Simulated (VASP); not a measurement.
# TiSb2 (I4/mcm) in VASP: further runs, part 2 of 3

VASP 6.6.1.

## Step 4: Single point, PBEsol (volume scaled by 1.10, then relaxed in part)

INCAR

```
PREC     = Accurate       # precision mode
ENCUT    = 520            # plane-wave cutoff, eV
EDIFF    = 1E-6           # SCF threshold, eV
ISMEAR   = 0              # smearing method
SIGMA    = 0.1            # smearing width, eV
LREAL    = False          # projectors in reciprocal space
LASPH    = True           # aspherical terms in the spheres
NELM     = 60             # most SCF steps
ALGO     = Normal         # electronic algorithm
ISIF     = 2              # what is computed and relaxed
LWAVE    = False          # write WAVECAR
LCHARG   = True           # write CHGCAR
GGA      = PS             # functional
LELF     = True           # ELF
LVHAR    = True         
NBANDS   = 31             # bands
```

KPOINTS

```
Automatic mesh
0
Gamma
  8 8 8
```

POSCAR

```
TiSb2
1.0
   -3.4092524605      3.4092524605      2.9758427408
    3.4092524605     -3.4092524605      2.9758427408
    3.4092524605      3.4092524605     -2.9758427408
Ti Sb
2 4
Direct
    0.2500000000      0.2500000000      0.0000000000
    0.7500000000      0.7500000000      0.0000000000
    0.6525103571      0.1525103571      0.8050207142
    0.1525103571      0.3474896429      0.5000000000
    0.3474896429      0.8474896429      0.1949792858
    0.8474896429      0.6525103571      0.5000000000
```

Potentials or basis: VASP PAW PBE potentials, release 64 (Ti_sv, Sb).

Command:

```
> cat potpaw_PBE.64/Ti_sv/POTCAR potpaw_PBE.64/Sb/POTCAR > POTCAR
> mpirun -np 1 vasp_std > vasp.out
```

OUTCAR:

```text
PREC = Accurate
   ENCUT = 520
   EDIFF = 1E-6
   ISMEAR = 0
   LREAL = False
   LASPH = True
   NELM = 60
   ISIF = 2
   GGA = PS

 ion  position               nearest neighbor table
   1  0.250  0.250  0.000-   6 2.98   5 2.98   3 2.98   4 2.98   5 2.98   4 2.98   6 2.98   3 2.98

   2  0.750  0.750  0.000-   5 2.98   4 2.98   3 2.98   5 2.98   6 2.98   6 2.98   3 2.98   4 2.98

   3  0.653  0.153  0.805-   5 2.94   2 2.98   1 2.98   2 2.98   1 2.98   5 3.52   5 3.52   6 3.63
                             4 3.63   4 3.63   6 3.63   6 3.66   4 3.66   4 3.66   6 3.66
   4  0.153  0.347  0.500-   6 2.94   1 2.98   2 2.98   1 2.98   2 2.98   6 3.52   6 3.52   3 3.63
                             5 3.63   3 3.63   5 3.63   5 3.66   5 3.66   3 3.66   3 3.66
   5  0.347  0.847  0.195-   3 2.94   1 2.98   2 2.98   1 2.98   2 2.98   3 3.52   3 3.52   4 3.63
                             6 3.63   6 3.63   4 3.63   4 3.66   6 3.66   6 3.66   4 3.66
   6  0.847  0.653  0.500-   4 2.94   2 2.98   1 2.98   2 2.98   1 2.98   4 3.52   4 3.52   3 3.63
                             5 3.63   3 3.63   5 3.63   5 3.66   5 3.66   3 3.66   3 3.66

  LATTYP: Found a body centered tetragonal cell.
 ALAT       =     6.8185049210
 C/A-ratio  =     0.8728725066

  Lattice vectors:

 A1 = (  -3.4092524605,   3.4092524605,   2.9758427408)
 A2 = (   3.4092524605,  -3.4092524605,   2.9758427408)
 A3 = (   3.4092524605,   3.4092524605,  -2.9758427408)

Analysis of symmetry for initial positions (statically):
=====================================================================
 Subroutine PRICEL returns:
 Original cell was already a primitive cell.

 Routine SETGRP: Setting up the symmetry group for a
 body centered tetragonal supercell.

 Subroutine GETGRP returns: Found 16 space group operations
 (whereof  8 operations were pure point group operations)
 out of a pool of 16 trial point group operations.

The static configuration has the point symmetry C_4h.
 The point group associated with its full space group is D_4h.

Analysis of symmetry for dynamics (positions and initial velocities):
=====================================================================
 Subroutine PRICEL returns:
 Original cell was already a primitive cell.

 Routine SETGRP: Setting up the symmetry group for a
 body centered tetragonal supercell.

 Subroutine GETGRP returns: Found 16 space group operations
 (whereof  8 operations were pure point group operations)
 out of a pool of 16 trial point group operations.

The dynamic configuration has the point symmetry C_4h.
 The point group associated with its full space group is D_4h.

 Subroutine INISYM returns: Found 16 space group operations
 (whereof  8 operations are pure point group operations),
 and found     1 'primitive' translations

----------------------------------------------------------------------------------------

                                     Primitive cell

  volume of cell :     138.3529

  direct lattice vectors                    reciprocal lattice vectors
    -3.409252460  3.409252460  2.975842741     0.000000000  0.146659717  0.168019631
     3.409252460 -3.409252460  2.975842741     0.146659717  0.000000000  0.168019631
     3.409252460  3.409252460 -2.975842741     0.146659717  0.146659717  0.000000000

  length of vectors
     5.665831333  5.665831333  5.665831333     0.223023920  0.223023920  0.207408160

[... 50 lines left out ...]
  0.125000  0.125000  0.000000      8.000000
[... 16 lines left out ...]
  0.250000  0.125000  0.125000     16.000000
  0.375000  0.125000  0.125000      8.000000
 [... further k-points ...]
   k-points           NKPTS =     59   k-points in BZ     NKDIM =     59   number of bands    NBANDS=     31
   number of dos      NEDOS =    301   number of ions     NIONS =      6
   total plane-waves  NPLWV =  74088
   dimension x,y,z NGX =    42 NGY =   42 NGZ =   42
   dimension x,y,z NGXF=    84 NGYF=   84 NGZF=   84
   ions per type =               2   4
   NGX,Y,Z   is equivalent  to a cutoff of  12.32, 12.32, 12.32 a.u.
   NGXF,Y,Z  is equivalent  to a cutoff of  24.65, 24.65, 24.65 a.u.
 SYSTEM =  unknown system
   PREC   = accura    normal or accurate (medium, high low for compatibility)
   ISTART =      0    job   : 0-new  1-cont  2-samecut
   ICHARG =      2    charge: 1-file 2-atom 10-const
   ISPIN  =      1    spin polarized calculation?
   LNONCOLLINEAR =      F non collinear calculations
   LSORBIT =      F    spin-orbit coupling
   LASPH  =      T    aspherical Exc in radial PAW
   ENCUT  =  520.0 eV  38.22 Ry    6.18 a.u.  10.53 10.53 10.53*2*pi/ulx,y,z
   NELM   =     60;   NELMIN=  2; NELMDL= -5     # of ELM steps
   EDIFF  = 0.1E-05   stopping-criterion for ELM
   LREAL  =      F    real-space projection
   EDIFFG = 0.1E-04   stopping-criterion for IOM
   NSW    =      0    number of steps for IOM
   IBRION =     -1    ionic relax: 0-MD 1-quasi-New 2-CG
   NFREE  =      0    steps in history (QN), initial steepest desc. (CG)
   ISIF   =      2    stress and relaxation
   ISYM   =      2    0-nonsym 1-usesym 2-fastsym
   POTIM  = 0.5000    time-step for ionic-motion
   TEBEG  =    0.0;   TEEND  =   0.0 temperature during run
   PSTRESS=    0.0 pullay stress
   NELECT =      44.0000    total number of electrons
   NUPDOWN=      -1.0000    fix difference up-down
   EMIN   =  10.00;   EMAX   =-10.00  energy-range for DOS
   EFERMI =   0.00;   METHOD = LEGACY
   ISMEAR =     0;   SIGMA  =   0.10  broadening in eV -4-tet -1-fermi 0-gaus
   EFERMI_NEDOS =   21; number of points for ismear=-14 and -15
   IALGO  =     38    algorithm
   IMIX   =      4    mixing-type and parameters
     AMIX     =   0.40;   BMIX     =  1.00
     AMIX_MAG =   1.60;   BMIX_MAG =  1.00
  volume/ion in A,a.u.               =      23.06       155.61
  Fermi-wavevector in a.u.,A,eV,Ry     =   1.117454  2.111682 16.989639  1.248703
  Thomas-Fermi vector in A             =   2.254077
   LORBIT       =      0    0 simple, 1 ext, 2 COOP (PROOUT), +10 PAW based schemes
   GGA     = PS    functional components
   LHFCALC =     F    Hartree Fock is set to
   AEXX    =    0.0000 exact exchange contribution
   IVDW    =     0    specifies the selected vdW correction
   LEPSILON=     F    determine dielectric tensor
   LRPA    =     F    only Hartree local field effects (RPA)
 non-spin polarized calculation
 Gauss-broadening in eV      SIGMA  =   0.10
  energy-cutoff  :      520.00
  volume of cell :      138.35
 maximum number of plane-waves:      3745
   NGX = 21   NGY = 21   NGZ = 21

 number of electron      44.0000007 magnetization

 Free energy of the ion-electron system (eV)
  ---------------------------------------------------
  ext. energy  EPLUGINS =         0.00000000
  ---------------------------------------------------
  free energy    TOTEN  =       -37.42261482 eV

  energy without entropy =      -37.41482290  energy(sigma->0) =      -37.41871886

 E-fermi :   8.6649     XC(G=0): -10.7551

 val. band max:        8.6278397259   @ k =  -0.2500  -0.3750   0.2500
 cond. band min:       8.6737629250   @ k =   0.3750   0.2500   0.1250
 fundamental gap:      0.0459231991
 Fermi energy:         8.6649371010

 k-point     1 :       0.0000    0.0000    0.0000
  band No.  band energies     occupation
      1     -48.2834      2.00000
      2     -48.2519      2.00000
      3     -24.7264      2.00000
      4     -24.6863      2.00000
      5     -24.6863      2.00000
      6     -24.6538      2.00000
[... 805 lines left out ...]
     30      10.6701      0.00000
     31      11.3046      0.00000

 [... further k-points ...]

------------------------ aborting loop because EDIFF is reached ----------------------------------------

  FORCE on cell =-STRESS in cart. coord.  units (eV):
  Direction    XX          YY          ZZ          XY          YZ          ZX
  --------------------------------------------------------------------------------------
  -------------------------------------------------------------------------------------
  Total       -6.4482781     -6.4482781     -6.5454352      0.0000000     -0.0000000      0.0000000
  in kB      -74.6734211    -74.6734211    -75.7985355      0.0000000     -0.0000000      0.0000000
  external PRESSURE =     -75.0484592 kB  Pullay stress =       0.0000000 kB

 VOLUME and BASIS-vectors are now :
 -----------------------------------------------------------------------------
  energy-cutoff  :      520.00
  volume of cell :      138.35
      direct lattice vectors                 reciprocal lattice vectors
    -3.409252460  3.409252460  2.975842741     0.000000000  0.146659717  0.168019631
     3.409252460 -3.409252460  2.975842741     0.146659717  0.000000000  0.168019631
     3.409252460  3.409252460 -2.975842741     0.146659717  0.146659717  0.000000000

 POSITION                                       TOTAL-FORCE (eV/Angst)
 -----------------------------------------------------------------------------------
      0.00000      0.00000      1.48792         0.000000     -0.000000     -0.000000
      0.00000      0.00000      4.46376        -0.000000     -0.000000     -0.000000
      1.03989      4.44915      0.00000         0.002800      0.002800      0.000000
      2.36936      1.03989      0.00000        -0.002800      0.002800      0.000000
      2.36936     -1.03989      2.97584        -0.002800     -0.002800     -0.000000
      1.03989      2.36936      2.97584         0.002800     -0.002800      0.000000
 -----------------------------------------------------------------------------------
    total drift:                               -0.000000      0.000000      0.000000

  FREE ENERGIE OF THE ION-ELECTRON SYSTEM (eV)
  ---------------------------------------------------
  free  energy   TOTEN  =       -37.4226148248 eV

  energy  without entropy=      -37.4148229044  energy(sigma->0) =      -37.41871886
```

Run time: 6.3 min. Hardware: 1 thread of Intel Xeon Platinum 8488C (Sapphire Rapids), shared host; peak memory 0.39 GiB.

What came out:

- Free energy: -37.4226 eV
- Pressure: -7.5 GPa
- Largest force: 0.004 eV/Å
- Band gap on the k mesh: zero (band 22 reaches 9.19 eV, above the bottom of band 23 at 8.67 eV)

Forces in eV/Å, atoms in the order of the input:
```
Ti   0.000  0.000  0.000
Ti   0.000  0.000  0.000
Sb   0.003  0.003  0.000
Sb  -0.003  0.003  0.000
Sb  -0.003 -0.003  0.000
Sb   0.003 -0.003  0.000
```

Stress tensor (GPa, compression positive):
```
-7.47  0.00  0.00
 0.00 -7.47  0.00
 0.00  0.00 -7.58
```

Caveat: the PAW data sets were made with another functional, which shifts forces and pressure a little; spin-orbit coupling is left out, which moves the levels of the heavy elements.

[end of part 2 of 3]
